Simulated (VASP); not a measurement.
# SrCd (Pm-3m) in VASP: single point with PBEsol

Aim: the single point of SrCd with PBEsol.

All numbers are computed with VASP 6.6.1; they aren't measurements. Logs are shortened: lines on timing, memory, paths and dates and some standing lists are left out, and cuts for length are marked.

## 1. The crystal as given

The structure is cubic, space group Pm-3m (No. 221). The conventional cell has a = 4.003 Å, b = 4.003 Å, c = 4.003 Å, α = 90.00°, β = 90.00°, γ = 90.00°. Around Sr (site symmetry m-3m) lie 8 Cd at 3.47 Å. Around Cd (site symmetry m-3m) lie 8 Sr at 3.47 Å.

## 2. Single point, PBEsol

INCAR reads:

```
SYSTEM = SrCd
PREC = Accurate
ENCUT = 520
EDIFF = 1E-6
ISMEAR = 0
SIGMA = 0.15
LREAL = .False.
LASPH = .True.
NELM = 80
ALGO = Fast
ISIF = 2
LWAVE = .False.
LCHARG = .True.
GGA = PS
LELF = .True.
LVHAR = .True.
NBANDS = 18
```

KPOINTS reads:

```
Automatic mesh
0
Gamma
  12 12 12
  0 0 0
```

POSCAR reads:

```
SrCd
1.0
    4.0030000000      0.0000000000      0.0000000000
    0.0000000000      4.0030000000      0.0000000000
    0.0000000000      0.0000000000      4.0030000000
Sr Cd
1 1
Direct
    0.5000000000      0.5000000000      0.5000000000
    0.0000000000      0.0000000000      0.0000000000
```

Potentials or basis: VASP PAW PBE potentials, release 64 (Sr_sv, Cd).

Command:

```bash
> cat potpaw_PBE.64/Sr_sv/POTCAR potpaw_PBE.64/Cd/POTCAR > POTCAR
> mpirun -np 1 vasp_std > vasp.out
```

OUTCAR:

```text
SYSTEM = SrCd
   PREC = Accurate
   ENCUT = 520
   EDIFF = 1E-6
   ISMEAR = 0
   LREAL = .False.
   LASPH = .True.
   NELM = 80
   ISIF = 2
   GGA = PS

 ion  position               nearest neighbor table
   1  0.500  0.500  0.500-   2 3.47   2 3.47   2 3.47   2 3.47   2 3.47   2 3.47   2 3.47   2 3.47

   2  0.000  0.000  0.000-   1 3.47   1 3.47   1 3.47   1 3.47   1 3.47   1 3.47   1 3.47   1 3.47

  LATTYP: Found a simple cubic cell.
 ALAT       =     4.0030000000

  Lattice vectors:

 A1 = (   4.0030000000,   0.0000000000,   0.0000000000)
 A2 = (   0.0000000000,   4.0030000000,   0.0000000000)
 A3 = (   0.0000000000,   0.0000000000,   4.0030000000)

Analysis of symmetry for initial positions (statically):
=====================================================================
 Subroutine PRICEL returns:
 Original cell was already a primitive cell.

 Routine SETGRP: Setting up the symmetry group for a
 simple cubic supercell.

 Subroutine GETGRP returns: Found 48 space group operations
 (whereof 48 operations were pure point group operations)
 out of a pool of 48 trial point group operations.

The static configuration has the point symmetry O_h .

Analysis of symmetry for dynamics (positions and initial velocities):
=====================================================================
 Subroutine PRICEL returns:
 Original cell was already a primitive cell.

 Routine SETGRP: Setting up the symmetry group for a
 simple cubic supercell.

 Subroutine GETGRP returns: Found 48 space group operations
 (whereof 48 operations were pure point group operations)
 out of a pool of 48 trial point group operations.

The dynamic configuration has the point symmetry O_h .

 Subroutine INISYM returns: Found 48 space group operations
 (whereof 48 operations are pure point group operations),
 and found     1 'primitive' translations

----------------------------------------------------------------------------------------

                                     Primitive cell

  volume of cell :      64.1441

  direct lattice vectors                    reciprocal lattice vectors
     4.003000000  0.000000000  0.000000000     0.249812641  0.000000000  0.000000000
     0.000000000  4.003000000  0.000000000     0.000000000  0.249812641  0.000000000
     0.000000000  0.000000000  4.003000000     0.000000000  0.000000000  0.249812641

  length of vectors
     4.003000000  4.003000000  4.003000000     0.249812641  0.249812641  0.249812641

[... 81 lines left out ...]
   LREAL  =      F    real-space projection
   EDIFFG = 0.1E-04   stopping-criterion for IOM
   NSW    =      0    number of steps for IOM
   IBRION =     -1    ionic relax: 0-MD 1-quasi-New 2-CG
   NFREE  =      0    steps in history (QN), initial steepest desc. (CG)
   ISIF   =      2    stress and relaxation
   ISYM   =      2    0-nonsym 1-usesym 2-fastsym
   POTIM  = 0.5000    time-step for ionic-motion
   TEBEG  =    0.0;   TEEND  =   0.0 temperature during run
   PSTRESS=    0.0 pullay stress
   NELECT =      22.0000    total number of electrons
   NUPDOWN=      -1.0000    fix difference up-down
   EMIN   =  10.00;   EMAX   =-10.00  energy-range for DOS
   EFERMI =   0.00;   METHOD = LEGACY
   ISMEAR =     0;   SIGMA  =   0.15  broadening in eV -4-tet -1-fermi 0-gaus
   EFERMI_NEDOS =   21; number of points for ismear=-14 and -15
   IALGO  =     68    algorithm
   IMIX   =      4    mixing-type and parameters
     AMIX     =   0.40;   BMIX     =  1.00
     AMIX_MAG =   1.60;   BMIX_MAG =  1.00
  volume/ion in A,a.u.               =      32.07       216.43
  Fermi-wavevector in a.u.,A,eV,Ry     =   1.145944  2.165521 17.867009  1.313188
  Thomas-Fermi vector in A             =   2.282631
   LORBIT       =      0    0 simple, 1 ext, 2 COOP (PROOUT), +10 PAW based schemes
   GGA     = PS    functional components
   LHFCALC =     F    Hartree Fock is set to
   AEXX    =    0.0000 exact exchange contribution
   IVDW    =     0    specifies the selected vdW correction
   LEPSILON=     F    determine dielectric tensor
   LRPA    =     F    only Hartree local field effects (RPA)
 non-spin polarized calculation
 RMM-DIIS sequential band-by-band and
 Gauss-broadening in eV      SIGMA  =   0.15
  energy-cutoff  :      520.00
  volume of cell :       64.14
 maximum number of plane-waves:      1759
 NGX is ok and might be reduce to    30
   NGX = 15   NGY = 15   NGZ = 15

 number of electron      21.9999998 magnetization

 Free energy of the ion-electron system (eV)
  ---------------------------------------------------
  ext. energy  EPLUGINS =         0.00000000
  ---------------------------------------------------
  free energy    TOTEN  =        -3.68177684 eV

  energy without entropy =       -3.66255696  energy(sigma->0) =       -3.67216690

 E-fermi :   2.1634     XC(G=0):  -9.2859

 val. band max:        2.1588004797   @ k =   0.4167   0.4167   0.0833
 cond. band min:       2.1763979878   @ k =   0.3333   0.3333   0.2500
 fundamental gap:      0.0175975081
 Fermi energy:         2.1633815849

 k-point     1 :       0.0000    0.0000    0.0000
  band No.  band energies     occupation
      1     -33.5269      2.00000
      2     -15.4852      2.00000
      3     -15.4852      2.00000
      4     -15.4852      2.00000
      5      -6.4574      2.00000
      6      -6.4574      2.00000
[... 481 lines left out ...]
      5      -6.4267      2.00000
      6      -6.3795      2.00000
[... 10 lines left out ...]
     17       8.2277      0.00000
     18       9.1979      0.00000

 [... further k-points ...]

------------------------ aborting loop because EDIFF is reached ----------------------------------------

  FORCE on cell =-STRESS in cart. coord.  units (eV):
  Direction    XX          YY          ZZ          XY          YZ          ZX
  --------------------------------------------------------------------------------------
  -------------------------------------------------------------------------------------
  Total       -0.1818489     -0.1818489     -0.1818489     -0.0000000      0.0000000      0.0000000
  in kB       -4.5421806     -4.5421806     -4.5421806     -0.0000000      0.0000000      0.0000000
  external PRESSURE =      -4.5421806 kB  Pullay stress =       0.0000000 kB

 VOLUME and BASIS-vectors are now :
 -----------------------------------------------------------------------------
  energy-cutoff  :      520.00
  volume of cell :       64.14
      direct lattice vectors                 reciprocal lattice vectors
     4.003000000  0.000000000  0.000000000     0.249812641  0.000000000  0.000000000
     0.000000000  4.003000000  0.000000000     0.000000000  0.249812641  0.000000000
     0.000000000  0.000000000  4.003000000     0.000000000  0.000000000  0.249812641

 POSITION                                       TOTAL-FORCE (eV/Angst)
 -----------------------------------------------------------------------------------
      2.00150      2.00150      2.00150         0.000000      0.000000      0.000000
      0.00000      0.00000      0.00000         0.000000      0.000000      0.000000
 -----------------------------------------------------------------------------------
    total drift:                                0.000000      0.000000     -0.000000

  FREE ENERGIE OF THE ION-ELECTRON SYSTEM (eV)
  ---------------------------------------------------
  free  energy   TOTEN  =        -3.6817768357 eV

  energy  without entropy=       -3.6625569561  energy(sigma->0) =       -3.67216690
```

It took 42 s on 1 thread of Intel Xeon 6975P-C (Granite Rapids), shared host; peak memory 0.23 GiB.

Results:

* Free energy: -3.6818 eV
* Pressure: -0.5 GPa
* Band gap on the k mesh: none (metal or under the smearing width)

Caveat: the PAW data sets were made with another functional, which shifts forces and pressure a little.
